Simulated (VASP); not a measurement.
# Li2Pt (P6/mmm) in VASP: single point with r2SCAN+rVV10

Aim: the single point of Li2Pt with r2SCAN+rVV10.

Everything below comes from runs of VASP 6.6.1. Logs are shortened: lines on timing, memory, paths and dates and some standing lists are left out, and cuts for length are marked.

## Step 1: The cell of the first run

Symmetry: P6/mmm, No. 191, hexagonal system. The conventional cell has a = 4.186 Å, b = 4.186 Å, c = 2.661 Å, α = 90.00°, β = 90.00°, γ = 120.00°. Within 3.2 Å of Li (site symmetry -6m2) lie 5 Li at 2.42 to 2.66 Å and 6 Pt at 2.76 Å. Within 3.5 Å of Pt (site symmetry 6/mmm) lie 2 Pt at 2.66 Å and 12 Li at 2.76 Å.

## Step 2: Single point, r2SCAN+rVV10

Contents of POSCAR:

```
Li2Pt
1.0
    4.1860000000      0.0000000000      0.0000000000
   -2.0930000000      3.6251823402      0.0000000000
    0.0000000000      0.0000000000      2.6610000000
Li Pt
2 1
Direct
    0.3333333333      0.6666666667      0.5000000000
    0.6666666667      0.3333333333      0.5000000000
    0.0000000000      0.0000000000      0.0000000000
```

Contents of INCAR.step1:

```
SYSTEM = Li2Pt
PREC = Accurate
ENCUT = 970
ISMEAR = 0
SIGMA = 0.1
LREAL = .False.
LASPH = .True.
NELM = 120
NBANDS = 19
GGA = PE
ALGO = Normal
EDIFF = 1E-5
LWAVE = .True.
LCHARG = .False.
GGA_COMPAT = .False.
```

Contents of INCAR.step2:

```
SYSTEM = Li2Pt
PREC = Accurate
ENCUT = 970
EDIFF = 1E-6
ISMEAR = 0
SIGMA = 0.1
LREAL = .False.
LASPH = .True.
NELM = 120
ALGO = Normal
ISIF = 2
LWAVE = .False.
LCHARG = .False.
METAGGA = R2SCAN
LMIXTAU = .True.
LUSE_VDW = .True.
IVDW_NL = 2
BPARAM = 11.95
CPARAM = 0.0093
NBANDS = 19
ISTART = 1
GGA_COMPAT = .False.
```

Contents of KPOINTS:

```
Automatic mesh
0
Gamma
  6 6 6
  0 0 0
```

Potentials or basis: VASP PAW PBE potentials, release 64 (Li_sv, Pt_sv_GW).

Started as:

```console
> cat potpaw_PBE.64/Li_sv/POTCAR potpaw_PBE.64/Pt_sv_GW/POTCAR > POTCAR
> cp INCAR.step1 INCAR
> mpirun -np 1 vasp_std > vasp.out
> cp INCAR.step2 INCAR
> mpirun -np 1 vasp_std > vasp.out
```

OUTCAR:

```text
SYSTEM = Li2Pt
   PREC = Accurate
   ENCUT = 970
   EDIFF = 1E-6
   ISMEAR = 0
   LREAL = .False.
   LASPH = .True.
   NELM = 120
   ISIF = 2
   METAGGA = R2SCAN
   IVDW_NL = 2
   BPARAM = 11.95
   ISTART = 1

 ion  position               nearest neighbor table
   1  0.333  0.667  0.500-   2 2.42   2 2.42   2 2.42   3 2.76   3 2.76   3 2.76   3 2.76   3 2.76
                             3 2.76
   2  0.667  0.333  0.500-   1 2.42   1 2.42   1 2.42   3 2.76   3 2.76   3 2.76   3 2.76   3 2.76
                             3 2.76
   3  0.000  0.000  0.000-   1 2.76   2 2.76   1 2.76   2 2.76   1 2.76   1 2.76   2 2.76   2 2.76
                             2 2.76   2 2.76   1 2.76   1 2.76

  LATTYP: Found a hexagonal cell.
 ALAT       =     4.1860000000
 C/A-ratio  =     0.6356903966

  Lattice vectors:

 A1 = (   4.1860000000,   0.0000000000,   0.0000000000)
 A2 = (  -2.0930000000,   3.6251823402,   0.0000000000)
 A3 = (   0.0000000000,   0.0000000000,   2.6610000000)

Analysis of symmetry for initial positions (statically):
=====================================================================
 Subroutine PRICEL returns:
 Original cell was already a primitive cell.

 Routine SETGRP: Setting up the symmetry group for a
 hexagonal supercell.

 Subroutine GETGRP returns: Found 24 space group operations
 (whereof 24 operations were pure point group operations)
 out of a pool of 24 trial point group operations.

The static configuration has the point symmetry D_6h.

Analysis of symmetry for dynamics (positions and initial velocities):
=====================================================================
 Subroutine PRICEL returns:
 Original cell was already a primitive cell.

 Routine SETGRP: Setting up the symmetry group for a
 hexagonal supercell.

 Subroutine GETGRP returns: Found 24 space group operations
 (whereof 24 operations were pure point group operations)
 out of a pool of 24 trial point group operations.

The dynamic configuration has the point symmetry D_6h.

 Subroutine INISYM returns: Found 24 space group operations
 (whereof 24 operations are pure point group operations),
 and found     1 'primitive' translations

----------------------------------------------------------------------------------------

                                     Primitive cell

  volume of cell :      40.3807

  direct lattice vectors                    reciprocal lattice vectors
     4.186000000  0.000000000  0.000000000     0.238891543  0.137924097  0.000000000
    -2.093000000  3.625182340  0.000000000     0.000000000  0.275848194  0.000000000
     0.000000000  0.000000000  2.661000000     0.000000000  0.000000000  0.375798572

  length of vectors
     4.186000000  4.186000000  2.661000000     0.275848194  0.275848194  0.375798572

  position of ions in fractional coordinates (direct lattice)
     0.333333333  0.666666667  0.500000000
     0.666666667  0.333333333  0.500000000
     0.000000000  0.000000000  0.000000000

  ion indices of the primitive-cell ions
   primitive index   ion index
                 1           1
                 2           2
                 3           3

----------------------------------------------------------------------------------------

 KPOINTS: Automatic mesh

Automatic generation of k-mesh.
 Grid dimensions read from file:
 generate k-points for:    6    6    6

 Generating k-lattice:

  Cartesian coordinates                     Fractional coordinates (reciprocal lattice)
     0.039815257  0.022987349  0.000000000     0.166666667 -0.000000000  0.000000000
     0.000000000  0.045974699  0.000000000     0.000000000  0.166666667  0.000000000
     0.000000000  0.000000000  0.062633095     0.000000000  0.000000000  0.166666667

  Length of vectors
     0.045974699  0.045974699  0.062633095

  Shift w.r.t. Gamma in fractional coordinates (k-lattice)
     0.000000000  0.000000000  0.000000000

 Subroutine IBZKPT returns following result:
 ===========================================

 Found     28 irreducible k-points:

 Following reciprocal coordinates:
            Coordinates               Weight
  0.000000  0.000000  0.000000      1.000000
  0.166667  0.000000  0.000000      6.000000
  0.333333  0.000000  0.000000      6.000000
  0.500000  0.000000  0.000000      3.000000
  0.166667  0.166667  0.000000      6.000000
  0.333333  0.166667  0.000000     12.000000
[... 16 lines left out ...]
  0.166667  0.000000  0.500000      6.000000
  0.333333  0.000000  0.500000      6.000000
 [... further k-points ...]
   k-points           NKPTS =     28   k-points in BZ     NKDIM =     28   number of bands    NBANDS=     19
   number of dos      NEDOS =    301   number of ions     NIONS =      3
   total plane-waves  NPLWV =  64512
   dimension x,y,z NGX =    48 NGY =   48 NGZ =   28
   dimension x,y,z NGXF=    96 NGYF=   96 NGZF=   56
   ions per type =               2   1
   NGX,Y,Z   is equivalent  to a cutoff of  19.06, 19.06, 17.49 a.u.
   NGXF,Y,Z  is equivalent  to a cutoff of  38.13, 38.13, 34.99 a.u.
 SYSTEM =  Li2Pt
   PREC   = accura    normal or accurate (medium, high low for compatibility)
   ISTART =      1    job   : 0-new  1-cont  2-samecut
   ICHARG =      0    charge: 1-file 2-atom 10-const
   ISPIN  =      1    spin polarized calculation?
   LNONCOLLINEAR =      F non collinear calculations
   LSORBIT =      F    spin-orbit coupling
   LASPH  =      T    aspherical Exc in radial PAW
   ENCUT  =  970.0 eV  71.29 Ry    8.44 a.u.  10.63 10.63  6.76*2*pi/ulx,y,z
   NELM   =    120;   NELMIN=  2; NELMDL=  0     # of ELM steps
   EDIFF  = 0.1E-05   stopping-criterion for ELM
   LREAL  =      F    real-space projection
   EDIFFG = 0.1E-04   stopping-criterion for IOM
   NSW    =      0    number of steps for IOM
   IBRION =     -1    ionic relax: 0-MD 1-quasi-New 2-CG
   NFREE  =      0    steps in history (QN), initial steepest desc. (CG)
   ISIF   =      2    stress and relaxation
   ISYM   =      2    0-nonsym 1-usesym 2-fastsym
   POTIM  = 0.5000    time-step for ionic-motion
   TEBEG  =    0.0;   TEEND  =   0.0 temperature during run
   PSTRESS=    0.0 pullay stress
   NELECT =      24.0000    total number of electrons
   NUPDOWN=      -1.0000    fix difference up-down
   EMIN   =  10.00;   EMAX   =-10.00  energy-range for DOS
   EFERMI =   0.00;   METHOD = LEGACY
   ISMEAR =     0;   SIGMA  =   0.10  broadening in eV -4-tet -1-fermi 0-gaus
   EFERMI_NEDOS =   21; number of points for ismear=-14 and -15
   IALGO  =     38    algorithm
   IMIX   =      4    mixing-type and parameters
     AMIX     =   0.40;   BMIX     =  1.00
     AMIX_MAG =   1.60;   BMIX_MAG =  1.00
  volume/ion in A,a.u.               =      13.46        90.83
  Fermi-wavevector in a.u.,A,eV,Ry     =   1.376429  2.601074 25.777023  1.894558
  Thomas-Fermi vector in A             =   2.501675
   LORBIT       =      0    0 simple, 1 ext, 2 COOP (PROOUT), +10 PAW based schemes
   METAGGA = R2SCAN    functional components
   LHFCALC =     F    Hartree Fock is set to
   AEXX    =    0.0000 exact exchange contribution
   IVDW_NL    =     2    kernel type
   BPARAM     =11.9500
   IVDW    =     0    specifies the selected vdW correction
   LEPSILON=     F    determine dielectric tensor
   LRPA    =     F    only Hartree local field effects (RPA)
 non-spin polarized calculation
 Gauss-broadening in eV      SIGMA  =   0.10
  energy-cutoff  :      970.00
  volume of cell :       40.38
 maximum number of plane-waves:      2797
 NGX is ok and might be reduce to    48
   NGX = 21   NGY = 21   NGZ = 13

 number of electron      23.9999997 magnetization

 Free energy of the ion-electron system (eV)
  ---------------------------------------------------
  ext. energy  EPLUGINS =         0.00000000
  ---------------------------------------------------
  free energy    TOTEN  =       -57.34275860 eV

  energy without entropy =      -57.33823067  energy(sigma->0) =      -57.34049463

 E-fermi :   5.0494     XC(G=0): -11.1941

 val. band max:        4.6821607578   @ k =   0.3333   0.0000   0.0000
 cond. band min:       5.1069906864   @ k =   0.3333   0.1667   0.1667
 fundamental gap:      0.4248299286
 Fermi energy:         5.0494213942

 k-point     1 :       0.0000    0.0000    0.0000
  band No.  band energies     occupation
      1     -94.9192      2.00000
      2     -48.4906      2.00000
      3     -48.4906      2.00000
      4     -48.3764      2.00000
      5     -42.4885      2.00000
      6     -42.3867      2.00000
[... 11 lines left out ...]
     18      15.7674      0.00000
     19      17.6065      0.00000

 k-point     2 :       0.1667    0.0000    0.0000
  band No.  band energies     occupation
      1     -94.9192      2.00000
      2     -48.4914      2.00000
      3     -48.4908      2.00000
      4     -48.3764      2.00000
      5     -42.4820      2.00000
      6     -42.3927      2.00000
[... 11 lines left out ...]
     18      16.9366      0.00000
     19      18.0746      0.00000

 k-point     3 :       0.3333    0.0000    0.0000
  band No.  band energies     occupation
      1     -94.9192      2.00000
      2     -48.4929      2.00000
      3     -48.4911      2.00000
      4     -48.3763      2.00000
      5     -42.4655      2.00000
      6     -42.4080      2.00000
[... 11 lines left out ...]
     18      19.3745      0.00000
     19      19.8632      0.00000

 k-point     4 :       0.5000    0.0000    0.0000
  band No.  band energies     occupation
      1     -94.9191      2.00000
      2     -48.4937      2.00000
      3     -48.4912      2.00000
      4     -48.3763      2.00000
      5     -42.4525      2.00000
      6     -42.4206      2.00000
[... 407 lines left out ...]
     18      15.7763      0.00000
     19      18.6670      0.00000

 k-point    23 :       0.1667    0.0000    0.5000
  band No.  band energies     occupation
      1     -94.8962      2.00000
      2     -48.7949      2.00000
      3     -48.4493      2.00000
      4     -48.4489      2.00000
      5     -42.4519      2.00000
      6     -42.3684      2.00000
[... 11 lines left out ...]
     18      14.4802      0.00000
     19      17.5701      0.00000

 k-point    24 :       0.3333    0.0000    0.5000
  band No.  band energies     occupation
      1     -94.8962      2.00000
      2     -48.7945      2.00000
      3     -48.4502      2.00000
      4     -48.4492      2.00000
      5     -42.4379      2.00000
      6     -42.3829      2.00000
[... 11 lines left out ...]
     18      14.0566      0.00000
     19      16.3154      0.00000

 [... further k-points ...]
[... 5 lines left out ...]
  --------------------------------------------------------------------------------------
  -------------------------------------------------------------------------------------
  Total       -0.5228435     -0.5228435     -0.4177566      0.0000000      0.0000000      0.0000000
  in kB      -20.7447553    -20.7447553    -16.5752433      0.0000000      0.0000000      0.0000000
  external PRESSURE =     -19.3549179 kB  Pullay stress =       0.0000000 kB

 VOLUME and BASIS-vectors are now :
 -----------------------------------------------------------------------------
  energy-cutoff  :      970.00
  volume of cell :       40.38
      direct lattice vectors                 reciprocal lattice vectors
     4.186000000  0.000000000  0.000000000     0.238891543  0.137924097  0.000000000
    -2.093000000  3.625182340  0.000000000     0.000000000  0.275848194  0.000000000
     0.000000000  0.000000000  2.661000000     0.000000000  0.000000000  0.375798572

 POSITION                                       TOTAL-FORCE (eV/Angst)
 -----------------------------------------------------------------------------------
     -0.00000      2.41679      1.33050        -0.000000     -0.000000     -0.000000
      2.09300      1.20839      1.33050         0.000000      0.000000      0.000000
      0.00000      0.00000      0.00000        -0.000000      0.000000      0.000000
 -----------------------------------------------------------------------------------
    total drift:                                0.000000     -0.000000     -0.000000

  FREE ENERGIE OF THE ION-ELECTRON SYSTEM (eV)
  ---------------------------------------------------
  free  energy   TOTEN  =       -57.3427586005 eV

  energy  without entropy=      -57.3382306666  energy(sigma->0) =      -57.34049463
```

Run time: 5 min. Hardware: 1 thread of AMD EPYC 7R13 (Zen 3), shared host; peak memory 0.49 GiB.

What came out:

* Free energy: -57.3428 eV
* Pressure: -1.9 GPa
* Band gap on the k mesh: zero (bands 12 and 13 overlap by 1.97 eV)

Caveat: the k points lie up to 0.39 Å⁻¹ apart, too coarse for converged energies and pressures of a metal; the PAW data sets were made with another functional, which shifts forces and pressure a little; spin-orbit coupling is left out, which moves the levels of the heavy elements.

The gap in the log of VASP goes by the Fermi energy; the results here count the filled bands.